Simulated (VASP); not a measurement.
# TiSb2 with LDA: from relaxation to properties, part 7 of 7

Aim: relax TiSb2 with LDA, compute its properties on that cell and hold them against experiment. The start is a cell from a database of measured crystal structures.

VASP 6.6.1, plane waves and PAW; the level of theory is named at each step.

So far. Step 14 (Volume scan with LDA, volume scale 1.06): The pressure falls from -3.87 to -5.49 GPa. The parabola predicted -5.44 GPa, +0.05 GPa off. Step 16 (Fit for LDA): The fitted volume lies +0.15 % from the relaxed one. At a finite cutoff and mesh the minimum of the energy and the zero of the stress don't quite coincide, and the relaxation stops at a threshold. The relaxed cell has a = 6.575, c = 5.687 Å (conventional setting).

### 17. Zone-centre phonons (LDA) (continued)

Level of this step: LDA; plane waves and PAW (Ti_sv, Sb) (VASP).

OUTCAR, selected parts (step 17):

```text
   k-points           NKPTS =     40   k-points in BZ     NKDIM =     40   number of bands    NBANDS=     28

   NELECT =      44.0000    total number of electrons

  Total        0.1076988      0.1076988     -0.2693572      0.0000000      0.0000000     -0.0000000
  in kB        1.4036304      1.4036304     -3.5105134      0.0000000      0.0000000     -0.0000000
  external PRESSURE =      -0.2344175 kB  Pullay stress =       0.0000000 kB

 POSITION                                       TOTAL-FORCE (eV/Angst)
 -----------------------------------------------------------------------------------
      0.00000      0.00000      1.42184        -0.000000     -0.000000      0.000000
      0.00000      0.00000      4.26553        -0.000000     -0.000000      0.000000
      1.00796      4.29544      0.00000         0.013138      0.013138     -0.000000
      2.27952      1.00796      0.00000        -0.013138      0.013138      0.000000
      2.27952     -1.00796      2.84368        -0.013138     -0.013138      0.000000
      1.00796      2.27952      2.84368         0.013138     -0.013138      0.000000
 -----------------------------------------------------------------------------------
    total drift:                                0.000000     -0.000000      0.000000

 Eigenvectors and eigenvalues of the dynamical matrix
 ----------------------------------------------------

   1 f  =    8.840138 THz    55.544222 2PiTHz  294.875247 cm-1    36.559855 meV
             X         Y         Z           dx          dy          dz
      0.000000  0.000000  1.421842     0.000000   -0.000000   -0.670782
      0.000000  0.000000  4.265526    -0.000000    0.000000    0.670782
      1.007961  4.295445  0.000000    -0.111861    0.111861    0.000000
      2.279523  1.007961  0.000000    -0.111861   -0.111861    0.000000
      2.279523 -1.007961  2.843684     0.111861   -0.111861   -0.000000
      1.007961  2.279523  2.843684     0.111861    0.111861   -0.000000

   2 f  =    8.147119 THz    51.189856 2PiTHz  271.758625 cm-1    33.693760 meV
             X         Y         Z           dx          dy          dz
      0.000000  0.000000  1.421842    -0.483292   -0.483561   -0.000000
      0.000000  0.000000  4.265526     0.483292    0.483561    0.000000
      1.007961  4.295445  0.000000     0.000000    0.000000    0.000050
      2.279523  1.007961  0.000000     0.000000   -0.000000   -0.180549
      2.279523 -1.007961  2.843684     0.000000   -0.000000   -0.000050
      1.007961  2.279523  2.843684     0.000000   -0.000000    0.180549

   3 f  =    8.147119 THz    51.189856 2PiTHz  271.758625 cm-1    33.693760 meV
             X         Y         Z           dx          dy          dz
      0.000000  0.000000  1.421842     0.483561   -0.483292    0.000000
      0.000000  0.000000  4.265526    -0.483561    0.483292   -0.000000
      1.007961  4.295445  0.000000     0.000000   -0.000000    0.180549
      2.279523  1.007961  0.000000     0.000000    0.000000    0.000050
      2.279523 -1.007961  2.843684     0.000000   -0.000000   -0.180549
      1.007961  2.279523  2.843684     0.000000    0.000000   -0.000050

   4 f  =    7.386871 THz    46.413077 2PiTHz  246.399484 cm-1    30.549629 meV
             X         Y         Z           dx          dy          dz
      0.000000  0.000000  1.421842    -0.143924    0.618473    0.000000
      0.000000  0.000000  4.265526    -0.143924    0.618473   -0.000000
      1.007961  4.295445  0.000000     0.136191   -0.215125   -0.000000
      2.279523  1.007961  0.000000    -0.045931   -0.172743   -0.000000
      2.279523 -1.007961  2.843684     0.136191   -0.215125    0.000000
      1.007961  2.279523  2.843684    -0.045931   -0.172743   -0.000000

   5 f  =    7.386871 THz    46.413077 2PiTHz  246.399484 cm-1    30.549629 meV
             X         Y         Z           dx          dy          dz
      0.000000  0.000000  1.421842    -0.618473   -0.143924    0.000000
      0.000000  0.000000  4.265526    -0.618473   -0.143924    0.000000
[...]
0.000000  0.000000  4.265526    -0.000000    0.000000    0.000000
      1.007961  4.295445  0.000000     0.353553    0.353553   -0.000000
      2.279523  1.007961  0.000000     0.353553   -0.353553   -0.000000
      2.279523 -1.007961  2.843684    -0.353553   -0.353553   -0.000000
      1.007961  2.279523  2.843684    -0.353553    0.353553   -0.000000

   8 f  =    5.301017 THz    33.307271 2PiTHz  176.822889 cm-1    21.923234 meV
             X         Y         Z           dx          dy          dz
      0.000000  0.000000  1.421842    -0.000000   -0.000000   -0.000000
      0.000000  0.000000  4.265526    -0.000000   -0.000000   -0.000000
      1.007961  4.295445  0.000000     0.353553    0.353553    0.000000
      2.279523  1.007961  0.000000    -0.353553    0.353553    0.000000
      2.279523 -1.007961  2.843684    -0.353553   -0.353553    0.000000
      1.007961  2.279523  2.843684     0.353553   -0.353553    0.000000

   9 f  =    4.253608 THz    26.726208 2PiTHz  141.885092 cm-1    17.591501 meV
             X         Y         Z           dx          dy          dz
      0.000000  0.000000  1.421842    -0.000000   -0.000000    0.223722
      0.000000  0.000000  4.265526     0.000000   -0.000000   -0.223722
      1.007961  4.295445  0.000000    -0.335391    0.335391    0.000000
      2.279523  1.007961  0.000000    -0.335391   -0.335391    0.000000
      2.279523 -1.007961  2.843684     0.335391   -0.335391   -0.000000
      1.007961  2.279523  2.843684     0.335391    0.335391    0.000000

  10 f  =    4.020599 THz    25.262167 2PiTHz  134.112736 cm-1    16.627853 meV
             X         Y         Z           dx          dy          dz
      0.000000  0.000000  1.421842    -0.000000   -0.000000   -0.000000
      0.000000  0.000000  4.265526    -0.000000   -0.000000    0.000000
      1.007961  4.295445  0.000000     0.353553   -0.353553   -0.000000
      2.279523  1.007961  0.000000    -0.353553   -0.353553   -0.000000
      2.279523 -1.007961  2.843684    -0.353553    0.353553    0.000000
      1.007961  2.279523  2.843684     0.353553    0.353553    0.000000

  11 f  =    3.415859 THz    21.462473 2PiTHz  113.940781 cm-1    14.126850 meV
             X         Y         Z           dx          dy          dz
      0.000000  0.000000  1.421842    -0.115993    0.034237   -0.000000
      0.000000  0.000000  4.265526    -0.115993    0.034237    0.000000
      1.007961  4.295445  0.000000    -0.102809    0.460391   -0.000000
      2.279523  1.007961  0.000000     0.175291   -0.481785   -0.000000
      2.279523 -1.007961  2.843684    -0.102809    0.460391    0.000000
      1.007961  2.279523  2.843684     0.175291   -0.481785   -0.000000

  12 f  =    3.415859 THz    21.462473 2PiTHz  113.940781 cm-1    14.126850 meV
             X         Y         Z           dx          dy          dz
      0.000000  0.000000  1.421842     0.034237    0.115993    0.000000
      0.000000  0.000000  4.265526     0.034237    0.115993   -0.000000
      1.007961  4.295445  0.000000    -0.481785   -0.175291   -0.000000
      2.279523  1.007961  0.000000     0.460391    0.102809    0.000000
      2.279523 -1.007961  2.843684    -0.481785   -0.175291   -0.000000
      1.007961  2.279523  2.843684     0.460391    0.102809    0.000000

  13 f  =    3.201041 THz    20.112735 2PiTHz  106.775243 cm-1    13.238437 meV
             X         Y         Z           dx          dy          dz
      0.000000  0.000000  1.421842     0.000000   -0.000000   -0.000000
      0.000000  0.000000  4.265526     0.000000    0.000000   -0.000000
      1.007961  4.295445  0.000000    -0.000000   -0.000000    0.500000
      2.279523  1.007961  0.000000     0.000000    0.000000   -0.500000
      2.279523 -1.007961  2.843684    -0.000000   -0.000000    0.500000
      1.007961  2.279523  2.843684     0.000000    0.000000   -0.500000
    [... 43 further lines ...]
      2.279523 -1.007961  2.843684     0.000000    0.000000    0.457199
      1.007961  2.279523  2.843684     0.000000    0.000000    0.457199

 ELASTIC MODULI CONTR FROM IONIC RELAXATION (kBar)
 Direction    XX          YY          ZZ          XY          YZ          ZX
 --------------------------------------------------------------------------------
 XX         -45.8183     28.3948      1.1014      0.0000     -0.0000      0.0000
 YY          28.3948    -45.8183      1.1014     -0.0000      0.0000     -0.0000
 ZZ           1.1014      1.1014     -0.1392      0.0000     -0.0000     -0.0000
 XY           0.0000     -0.0000      0.0000    -93.4152     -0.0000     -0.0000
 YZ          -0.0000      0.0000     -0.0000     -0.0000    -25.9318      0.0000
 ZX           0.0000     -0.0000     -0.0000     -0.0000      0.0000    -31.4364
 --------------------------------------------------------------------------------

[... 8 parts as in an earlier step ...]

[... 2 further parts left out ...]
```

Energies printed during the response cycles are not total energies of the cell.

This step gave:

- irreducible k-points: 40
- pressure of the cell: -0.02344 GPa
- largest force of the cell: 0.01858 eV/Å
- Fermi energy: 10.23 eV

The modes at Γ (shares of kinetic energy by element, %):

| mode | frequency (cm⁻¹) | symmetry | Ti % | Sb % |
| --- | --- | --- | --- | --- |
| 1 | -0.1 | acoustic | 16 | 84 |
| 2 | 0.0 | acoustic | 16 | 84 |
| 3 | 0.0 | acoustic | 16 | 84 |
| 4 | 90.6 | Eg | 7 | 93 |
| 5 | 90.6 | Eg | 7 | 93 |
| 6 | 106.8 | Bu | 0 | 100 |
| 7 | 113.9 | Eu | 3 | 97 |
| 8 | 113.9 | Eu | 3 | 97 |
| 9 | 134.1 | Bg | 0 | 100 |
| 10 | 141.9 | A2g | 10 | 90 |
| 11 | 176.8 | A1g | 0 | 100 |
| 12 | 185.0 | Bg | 0 | 100 |
| 13 | 185.1 | A2u | 84 | 16 |
| 14 | 246.4 | Eu | 81 | 19 |
| 15 | 246.4 | Eu | 81 | 19 |
| 16 | 271.8 | Eg | 93 | 7 |
| 17 | 271.8 | Eg | 93 | 7 |
| 18 | 294.9 | A2g | 90 | 10 |

Displacements in mode 4 (90.6 cm⁻¹), the largest set to 1:
```
Ti1  0.30  0.30  0.00
Ti2 -0.30 -0.30  0.00
Sb3  0.00  0.00  0.00
Sb4  0.00  0.00 -1.00
Sb5  0.00  0.00  0.00
Sb6  0.00  0.00  1.00
```

Displacements in mode 18 (294.9 cm⁻¹), the largest set to 1:
```
Ti1  0.00  0.00 -1.00
Ti2  0.00  0.00  1.00
Sb3 -0.10  0.10  0.00
Sb4 -0.10 -0.10  0.00
Sb5  0.10 -0.10  0.00
Sb6  0.10  0.10  0.00
```

The three acoustic modes lie within 0.1 cm⁻¹ of zero, and all others are real. By the characters of their eigenvectors the optical modes sort into (cm⁻¹) Raman active: Eg 91, Bg 134, A1g 177, Bg 185, Eg 272; infrared active: Eu 114, A2u 185, Eu 246; silent: Bu 107, A2g 142, A2g 295. B labels carry no number here, since it depends on the setting of the axes. With a centre of inversion no mode is active in both.

### 18. What came out

| Item | Value |
| --- | --- |
| relaxed volume | 20.49 Å³/atom |
| relaxed conventional cell a, b, c | 6.575, 6.575, 5.687 Å |
| space group after relaxing, within 0.02 Å | I4/mcm (No. 140) |
| band gap | none, a metal |
| DOS at the Fermi level | 0.574 states/eV/cell |
| band gap (LDA + SOC) | none, a metal |
| bulk modulus from the fit | 106 GPa |
| volume from the fit | 20.5 Å³/atom |
| highest zone-centre mode | 295 cm⁻¹ |

With LDA, TiSb2 relaxes to 20.49 Å³/atom in space group I4/mcm (held by the symmetry of the run), comes out as a metal and has a bulk modulus of 106 GPa at fixed shape and positions, an upper bound. Against the listed cell the volume lies -4.7 % (a -1.3 %, c -2.2 %). Band structure (LDA): Of the bands kept, 3 cross the Fermi level on this path. Band structure (LDA + SOC): Of the bands kept, 4 cross the Fermi level on this path (spinor bands, one electron each). Zone-centre phonons (LDA): The highest mode in this list at Γ, 294.9 cm⁻¹, is mostly motion of Ti (90 % of the kinetic energy). The scan held shape and positions, so its modulus is an upper bound, and a miss against the measured one is not the functional's alone. The k-sampling is coarse for a metal, so the Fermi level, pressures and the shape of the cell carry errors. Modes at Γ alone can't show that the crystal is stable at other wave vectors. No search among competing phases was made, and a listed structure need not be the one stable at ambient conditions. All values are for a static lattice at zero temperature.

Comparison with the measured values:

| quantity | measured | LDA | Birch-Murnaghan fit, LDA |
| --- | --- | --- | --- |
| lattice constant a (Å) | 6.649 | 6.575 (-1.1 %) | - |
| lattice constant c (Å) | 5.7976 | 5.687 (-1.9 %) | - |
| bulk modulus (GPa) | 91 | - | 106 (+16.8 %) |
| Raman mode, A1g (cm⁻¹) | 172 | 177 (+2.8 %) | - |

Measured values from arxiv:2001.07165 (2020), arxiv:2407.17136 (2024) and arxiv:1112.0468 (2011).

**Verdict.** The lattice constant a is off by -1.1 %: fair agreement. The lattice constant c is off by -1.9 %: fair agreement. The bulk modulus is off by +16.8 %: a clear miss. The Raman mode is off by +2.8 %: good agreement. The grades are ours: good and fair within 0.7 and 1.5 % for the lattice constant a, 0.8 and 2 % for the lattice constant c, 5 and 12 % for the bulk modulus and 3 and 7 % for the Raman mode. For lattice constants, bulk modulus and Raman mode the calculation has a static lattice, without zero-point motion or thermal expansion (measured at up to 300 K).

Measured cost of this study's runs, whether or not they are used above (VASP, TiSb2, 6 atoms, cutoff 400 eV), all on 4 MPI ranks of Intel Xeon Platinum 8259CL at 2.50GHz (Skylake/Cascade Lake), shared host:

| run | level | k-mesh | runs | wall time |
| --- | --- | --- | --- | --- |
| cell relaxation | LDA | 5×5×5 | 2 | 12 to 63 s each |
| SCF | LDA | 5×5×5 | 8 | 11 to 12 s each |
| SCF and bands | LDA | 5×5×5 | 1 | 64 s |
| SCF and DOS | LDA | 7×7×7 | 1 | 26 s |
| SCF and bands | LDA, spin-orbit | 4×4×4 | 1 | 4.7 min |
| DFPT phonons | LDA | 7×7×7 | 1 | 8.9 min |

[Lines on the potential files, build, host, timing and source positions are cut from VASP's logs without a mark.]

[Logs are printed without paths, hosts, clocks, repeated set-up lines and the standing remarks that a program may print on its own settings, such as how far it seeks lower states.]

[Hosts, paths, dates, database ids (printed as entryN), source tags and the programs' standing remarks are cut or masked in the printed files.]

[A measured line is paired with the nearest computed mode of its activity, which favours agreement.]

[In band tables of VASP the shares of atoms and orbitals are scaled to a sum of 1 inside the atoms' spheres.]
